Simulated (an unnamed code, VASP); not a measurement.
**BaS in two plane-wave programs**

Aim: how closely do two programs agree when they are given the same cell, functional and k mesh?

Main program and level: unnamed code; plane waves, with VASP 6.6.1 beside it; single point at PBEsol.

### 1. Set-up

Symmetry: Fm-3m, No. 225, cubic system. The conventional cell has a = 6.388 Å, b = 6.388 Å, c = 6.388 Å, α = 90.00°, β = 90.00°, γ = 90.00°. Nearest to Ba lie 6 S at 3.19 Å. Nearest to S lie 6 Ba at 3.19 Å. Farther neighbours and most contacts between anions are not listed.

### 2. The unnamed code: single point, PBEsol

The unnamed code runs on its default PAW (the set named soft_2) files.

With cell and atoms fixed, the geometry can't cause a difference; cores, projectors, grids and the points listed under the comparison can.

The input, input.yaml:

```yaml
crystal:
  lattice:
    - [0.0, 3.19375, 3.19375]
    - [3.19375, 0.0, 3.19375]
    - [3.19375, 3.19375, 0.0]
  atoms:
    - { symbol: Ba, position: [0.0, 0.0, 0.0] }
    - { symbol: S, position: [0.5, 0.5, 0.5] }
hamiltonian:
  xc: pbesol
  pseudopotentials: { kind: paw }
kpoints:
  mp_grid: { grid: [6, 6, 6] }
scf:
  occupations: { method: gaussian, width: 0.05 }
  n_extra_bands: 4
output:
  forces: true
  stress: true
  eigenvalues: true
```

Command:

```sh
$ dft run input.yaml --threads 2 --pin off --max-ram 4608MiB --backend cpu --events-out ev --progress --plain --runs-dir out
```

Numbers of over 12 decimals in the logs are rounded to 6 here.

Output:

```text
scf.n_extra_bands = 4 over 8 filled bands (N_el = 16.0): the run solves 12 bands
Engine: dft, aarch64-unknown-linux-gnu
Pseudopotentials: kind: paw
Pseudopotential: Ba, paw, valence charge 10, recommended cutoff 420 eV (normal), Ba.paw
Pseudopotential: S, paw, valence charge 6, recommended cutoff 420 eV (normal), S.paw
Functional definition: PBEsol
  exchange = pbesol_x
  correlation = pbesol_c
Crystal: 2 atoms, lattice volume = 65.153 Å³
Basis set: ecut = 420 eV, 1243 PW (Γ), exchange–correlation on 64×64×64 points (8 copies of the dense FFT grid, shifted against one another)
Bands: 12, of which v1, the nominal top of the filled ones, is band 8 counted from 1 (7 counted from 0)
Symmetry: 48 space group operations
Space group: Fm-3m (ITA 225), of the structure as read, at distance tolerance 4.0e-5 Å
k-points: 16 of 216
Non-local potential: Ba, projectors of the file, l = 0: 3, l = 1: 2, l = 2: 2, l = 3: 2
Non-local potential: S, projectors of the file, l = 0: 2, l = 1: 2, l = 2: 2
PAW form: soft (Blöchl's): semilocal exchange-correlation on the pseudo side does not see the compensation charge
PAW frozen core: Ba, regenerated for the run's functional, and the local potential with it (the file was generated under x = pbe(κ = 0.804, μ = 0.219515), c = pbe(β = 0.066725))
PAW frozen core: S, regenerated for the run's functional, and the local potential with it (the file was generated under x = pbe(κ = 0.804, μ = 0.219515), c = pbe(β = 0.066725))
PAW one-centre angular grid: Ba, 194 points (default); XC on 64 Gauss nodes
PAW one-centre angular grid: S, 110 points (default); XC on 64 Gauss nodes
Initial density: superposition of atomic densities (neutral atoms: chi_scale 0, normalization atom), corrected by the library's trained network
Initial wavefunctions: pseudopotential atomic-orbital guess
Functional: x = pbesol(κ = 0.804, μ = 0.123457), c = pbesol(β = 0.046)
SCF iter   1: F=—  HF=-6751.800186 eV  |F-HF|=—  |Δ(HF+E_count)|=         —  Δρ=4.41e-3  dr2=2.80e-2  ethr=1.77e-3  ⟨swp⟩=9.1  Hψ=1563  notcnv=0
preconditioner: auto → none  [insulator: Δε(μ)=1.950 eV  Ē_g=11.811 eV  σ=0.050 eV  W_gap=1.00  n_scr=14 (ndim 8)  ℏωp=17.2 eV  f_vac=0.000  D(μ)=0.00/eV (n_scr^D=0)  ε∞_Penn≈3.1]
SCF iter   2: F=—  HF=-6751.792530 eV  |F-HF|=—  |Δ(HF+E_count)|=   7.66e-3  Δρ=1.75e-3  dr2=2.81e-3  ethr=1.75e-4  ⟨swp⟩=2.9  Hψ=493  notcnv=0
SCF iter   3: F=—  HF=-6751.791690 eV  |F-HF|=—  |Δ(HF+E_count)|=   8.40e-4  Δρ=5.58e-4  dr2=1.77e-4  ethr=1.76e-5  ⟨swp⟩=2.0  Hψ=248  notcnv=0
SCF iter   4: F=—  HF=-6751.791703 eV  |F-HF|=—  |Δ(HF+E_count)|=   1.25e-5  Δρ=7.55e-5  dr2=3.23e-6  ethr=1.10e-6  ⟨swp⟩=2.2  Hψ=300  notcnv=0
SCF iter   5: F=—  HF=-6751.791695 eV  |F-HF|=—  |Δ(HF+E_count)|=   7.26e-6  Δρ=3.16e-5  dr2=1.23e-6  ethr=2.02e-8  ⟨swp⟩=2.4  Hψ=310  notcnv=0
SCF iter   6: F=—  HF=-6751.791695 eV  |F-HF|=—  |Δ(HF+E_count)|=   3.50e-7  Δρ=9.76e-6  dr2=1.20e-7  ethr=7.71e-9  ⟨swp⟩=2.2  Hψ=238  notcnv=0
SCF iter   7: F=-6751.791695 eV  HF=-6751.791695 eV  |F-HF|=1.90e-9  |Δ(HF+E_count)|=   3.39e-8  Δρ=1.42e-6  dr2=2.70e-9  ethr=6.25e-10  ⟨swp⟩=4.8  Hψ=824  notcnv=0
SCF 1 converged in 7 iterations: F = -6751.791695 eV  dr2 = 2.70e-9
  greatest PAW one-centre occupation: 0.955 electrons in one spin orbital (limit 2), on the Ba atom at site 0 (counted from 0), in its partial waves of l = 0
SCF converged after 7 iterations
Free energy (F): -6751.791695 eV
Harris-Foulkes:  -6751.791695 eV  (|F-HF|=1.90e-9)
Internal energy: -6751.791695 eV  (E = F + TS)
E sigma→0 (E₀):  -6751.791695 eV
Fermi energy:    6.716470 eV
--- Per-component energies (eV) ---
  E_band       = -52.539937
  E_kinetic    = 275.769454
  E_local      = -402.481452  (includes V_loc(G=0)·N_el)
  E_nonlocal   = 86.659765
  E_hartree    = 126.770790
  E_xc         = -263.882701
  E_vxc        = -224.119256  (∫ρ·V_xc dr)
  E_paw        = -5724.603369  (= ΣΔE_a)
  E_vpaw       = -41.910796  (= ΣTr[D̂ρ^β])
  E_aug_tail   = -0.000000  (compensation charges beyond the density's cutoff)
  E_ewald      = -850.237565
  E_core_change = 0.213382  (= ΣΔE_core)
  E_smearing   = -0.000000  (= −TS)
  E_closure    = 0.000000  (closes the sum)
  Σ components = -6751.791695   (vs F -6751.791695, Δ=0.00e0)
--- Forces (eV/Å), atoms counted from 1 ---
  atom   1  Ba    -0.00000000    -0.00000000     0.00000000
  atom   2  S      0.00000000    -0.00000000    -0.00000000
  max |Σ_I F_I| component: 4.70e-30 eV/Å
--- Stress (GPa, compression-positive) ---
       -1.149345      -0.000000       0.000000
        0.000000      -1.149345      -0.000000
       -0.000000       0.000000      -1.149345
  P = ⅓ Tr σ = -1.1493 GPa (-11.493 kbar)
--- Band table (eV; the first three rows and the last of 16) ---
  k-point 0: bands = [... 4 lower, -4.6056, 5.6760, 5.6760, 5.6760, 9.1745, 9.5579, 9.5579, 9.5579]
  k-point 1: bands = [... 4 lower, -4.0993, 5.0293, 5.3540, 5.3540, 9.5338, 9.9483, 9.9483, 10.1667]
  k-point 2: bands = [... 4 lower, -3.5409, 4.1276, 4.8527, 4.8527, 10.0235, 11.0048, 11.0048, 11.6429]
  k-point 15: bands = [... 4 lower, -4.0628, 4.8132, 5.2019, 5.3331, 8.8201, 11.0930, 11.8795, 12.6458]
```

It took 0.79 s on 2 threads of Arm Neoverse V2, shared host; peak memory 0.3 GiB.

The run ends at a pressure of -1.15 GPa.

### 3. VASP: single point, PBEsol

The same cell, functional, mesh and smearing now go to VASP, with its own data sets and cutoff.

Lines of VASP's logs that name or quote its potential files are left out.

The input, INCAR:

```
SYSTEM = BaS
PREC = Accurate
ENCUT = 400
EDIFF = 1E-05
NELM = 100
ISMEAR = 0
SIGMA = 0.05
LREAL = .FALSE.
ALGO = Normal
GGA = PS
NBANDS = 14
LORBIT = 11
LWAVE = .FALSE.
LCHARG = .FALSE.
KPAR = 2
```

The input, POSCAR:

```
BaS
1.0
    0.0000000000      3.1937500000      3.1937500000
    3.1937500000      0.0000000000      3.1937500000
    3.1937500000      3.1937500000      0.0000000000
Ba S
1 1
Direct
    0.0000000000      0.0000000000      0.0000000000
    0.5000000000      0.5000000000      0.5000000000
```

The input, KPOINTS:

```
Automatic mesh
0
Gamma
6 6 6
0 0 0
```

The projector-augmented-wave data sets are Ba_sv and S (PBE family, release 64).

Command:

```sh
$ mpirun -np 2 vasp_std
```

Output:

```text
[banner, memory and clock lines left out]
running    2 mpi-ranks, on    1 nodes
 distrk:  each k-point on    1 cores,    2 groups
 distr:  one band on    1 cores,    1 groups

 POSCAR found type information on POSCAR BaS
 POSCAR found :  2 types and       2 ions
|                                                                             |
|               ----> ADVICE to this user running VASP <----                  |
|                                                                             |
|     You enforced a specific xc type in the INCAR file but a different       |
|     [... a line on the potential file left out ...]
|     I HOPE YOU KNOW WHAT YOU ARE DOING!                                     |
|                                                                             |

 LDA part: xc-table for (Slater+PW92), standard interpolation
 POSCAR, INCAR and KPOINTS ok, starting setup
 FFT: planning ... GRIDC
 FFT: planning ... GRID_SOFT
 FFT: planning ... GRID
 WAVECAR not read
 entering main loop
       N       E                     dE             d eps       ncg     rms          rms(c)
DAV:   1     0.707905749377E+02    0.70791E+02   -0.59292E+03   448   0.807E+02
DAV:   2    -0.691473938433E+01   -0.77705E+02   -0.70270E+02   634   0.160E+02
DAV:   3    -0.110624463359E+02   -0.41477E+01   -0.41080E+01   582   0.388E+01
DAV:   4    -0.111493418889E+02   -0.86896E-01   -0.86876E-01   552   0.603E+00
DAV:   5    -0.111511029361E+02   -0.17610E-02   -0.17607E-02   608   0.721E-01    0.459E+00
DAV:   6    -0.107196971789E+02    0.43141E+00   -0.69839E-01   526   0.488E+00    0.317E+00
DAV:   7    -0.107125466381E+02    0.71505E-02   -0.16235E-01   584   0.218E+00    0.174E+00
DAV:   8    -0.107176769283E+02   -0.51303E-02   -0.20438E-02   502   0.913E-01    0.193E-01
DAV:   9    -0.107172493048E+02    0.42762E-03   -0.33617E-03   568   0.368E-01    0.127E-01
DAV:  10    -0.107176890084E+02   -0.43970E-03   -0.53114E-04   490   0.154E-01    0.287E-02
DAV:  11    -0.107177097366E+02   -0.20728E-04   -0.51836E-05   610   0.433E-02    0.154E-02
DAV:  12    -0.107177107962E+02   -0.10596E-05   -0.33921E-06   338   0.135E-02
   1 F= -.10717711E+02 E0= -.10717711E+02  d E =-.696911E-18
```

Hardware: 2 MPI ranks of Intel Xeon 6975P-C (Granite Rapids), shared host.

OUTCAR, selected parts (step 3):

```text
ion  position               nearest neighbor table
   1  0.000  0.000  0.000-   2 3.19   2 3.19   2 3.19   2 3.19   2 3.19   2 3.19
   2  0.500  0.500  0.500-   1 3.19   1 3.19   1 3.19   1 3.19   1 3.19   1 3.19

  LATTYP: Found a face centered cubic cell.
 ALAT       =     6.3875000000

 Subroutine GETGRP returns: Found 48 space group operations
 (whereof 48 operations were pure point group operations)

The static configuration has the point symmetry O_h .

 Found     16 irreducible k-points:

   k-points           NKPTS =     16   k-points in BZ     NKDIM =     16   number of bands    NBANDS=     14

   dimension x,y,z NGX =    30 NGY =   30 NGZ =   30
   dimension x,y,z NGXF=    60 NGYF=   60 NGZF=   60

   ENCUT  =  400.0 eV  29.40 Ry    5.42 a.u.   7.37  7.37  7.37*2*pi/ulx,y,z

   NELECT =      16.0000    total number of electrons

 k-points in reciprocal lattice and weights: Automatic mesh
   0.00000000  0.00000000  0.00000000       0.005
   0.16666667  0.00000000  0.00000000       0.037
   0.33333333  0.00000000  0.00000000       0.037
   0.50000000  0.00000000  0.00000000       0.019
   0.16666667  0.16666667  0.00000000       0.028
   0.33333333  0.16666667  0.00000000       0.111
   0.50000000  0.16666667  0.00000000       0.111
  -0.33333333  0.16666667  0.00000000       0.111
  -0.16666667  0.16666667  0.00000000       0.056
[...]
-0.33333333  0.33333333  0.16666667       0.111
  -0.33333333  0.50000000  0.16666667       0.056

 average (electrostatic) potential at core
       1 -36.6368       2 -87.8271

 E-fermi :   1.6340

 k-point     1 :       0.0000    0.0000    0.0000
  band No.  band energies     occupation
    ...
      4      -9.7353      2.00000
      5      -9.0104      2.00000
      6       1.3426      2.00000
      7       1.3426      2.00000
      8       1.3426      2.00000
      9       4.7503      0.00000
     10       5.1261      0.00000
     11       5.1261      0.00000
     12       5.1261      0.00000
     13       6.0801      0.00000
    ...

 k-point     2 :       0.1667    0.0000    0.0000
  band No.  band energies     occupation
    ...
      4      -9.7453      2.00000
      5      -8.5159      2.00000
      6       0.6620      2.00000
      7       0.9911      2.00000
      8       0.9911      2.00000
      9       5.1444      0.00000
     10       5.5393      0.00000
     11       5.5393      0.00000
     12       5.7604      0.00000
     13       6.8674      0.00000
    ...

 k-point     3 :       0.3333    0.0000    0.0000
  band No.  band energies     occupation
    ...
      4      -9.7652      2.00000
      5      -7.9562      2.00000
      6      -0.2757      2.00000
      7       0.4547      2.00000
      8       0.4547      2.00000
      9       5.6945      0.00000
     10       6.6394      0.00000
     11       6.6394      0.00000
     12       7.2273      0.00000
     13       8.6334      0.00000
    ...

  Total       -0.2139792     -0.2139792     -0.2139792     -0.0000000     -0.0000000      0.0000000
  in kB       -5.2619823     -5.2619823     -5.2619823     -0.0000000     -0.0000000      0.0000000
  external PRESSURE =      -5.2619823 kB  Pullay stress =       0.0000000 kB

  energy-cutoff  :      400.00
  volume of cell :       65.15
      direct lattice vectors                 reciprocal lattice vectors
     0.000000000  3.193750000  3.193750000    -0.156555773  0.156555773  0.156555773
     3.193750000  0.000000000  3.193750000     0.156555773 -0.156555773  0.156555773
     3.193750000  3.193750000  0.000000000     0.156555773  0.156555773 -0.156555773

 POSITION                                       TOTAL-FORCE (eV/Angst)
 -----------------------------------------------------------------------------------
      0.00000      0.00000      0.00000         0.000000     -0.000000     -0.000000
      3.19375      3.19375      3.19375        -0.000000      0.000000      0.000000
 -----------------------------------------------------------------------------------
    total drift:                               -0.000000      0.000000      0.000000

  FREE ENERGIE OF THE ION-ELECTRON SYSTEM (eV)
  ---------------------------------------------------
  free  energy   TOTEN  =       -10.7177107962 eV

  energy  without entropy=      -10.7177107962  energy(sigma->0) =      -10.71771080

 total charge
# of ion       s       p       d       tot
------------------------------------------
    1        2.007   5.605   0.282   7.894
    2        1.317   2.400   0.000   3.717
--------------------------------------------------
tot          3.324   8.005   0.282  11.611

[... 3 further parts left out ...]
```

The run ends at a pressure of -0.53 GPa.

### 4. Comparison

Known differences besides the potentials themselves: the cutoff is 420 eV in the unnamed code and 400 eV in VASP; the unnamed code makes its cores anew for this functional, VASP keeps those of its PBE data sets; VASP leaves aspherical gradient terms in its spheres out (LASPH is not set), the unnamed code keeps them. Total energies have different zeros and are not compared.

Both answers:

| quantity | unnamed code | VASP | difference |
| --- | --- | --- | --- |
| pressure (GPa) | -1.15 | -0.53 | -0.62 |
| gap on the k mesh (eV) | 2.081 | 1.982 | +0.099 |

A gap on the mesh is an upper bound, since the band edges may lie between its points.

### 5. What the set-up changes

Further runs change the set-up of one program: the unnamed code's method, potentials or start, or VASP's data sets, cutoff or form of LDA. The table gives the unnamed code less VASP for each quantity, since a change that brings one quantity closer may part another.

| run | pressure (GPa) | gap on the k mesh (eV) |
| --- | --- | --- |
| as above | -0.62 | 0.099 |
| cores kept as stored | -0.60 | 0.097 |
| unnamed code's larger PAW set (cutoff 580 eV) | -0.63 | 0.10 |
| norm-conserving potentials (cutoff 770 eV) | -0.67 | 0.10 |

Wall times of the further runs, in the table's order: the unnamed code 0.73 s, the unnamed code 1.5 s and the unnamed code 1.3 s, on 2 threads of Arm Neoverse V2, shared host.

### 6. Outcome

| Property | Result |
| --- | --- |
| difference in gap on the k mesh (single point, PBEsol) | 0.099 eV |
| difference in pressure (single point, PBEsol) | -0.62 GPa |

**Reading.** The difference in gap on the k mesh is 0.099 eV (single point, PBEsol), beyond the 0.08 eV picked in this series as the mark of a large difference. For single point, PBEsol, no further run moves any of the tabulated differences by more than a quarter of its size. Such differences can come from data sets, numerical settings and the points named under the comparisons, not from the functional's error against experiment.

[Lines on the potential files, build, host, timing and source positions are cut from VASP's logs without a mark.]

[Logs are printed without paths, hosts, clocks, repeated set-up lines and the standing remarks that a program may print on its own settings, such as how far it seeks lower states.]

[Hosts, paths, dates, database ids (printed as entryN), source tags and the programs' standing remarks are cut or masked in the printed files.]
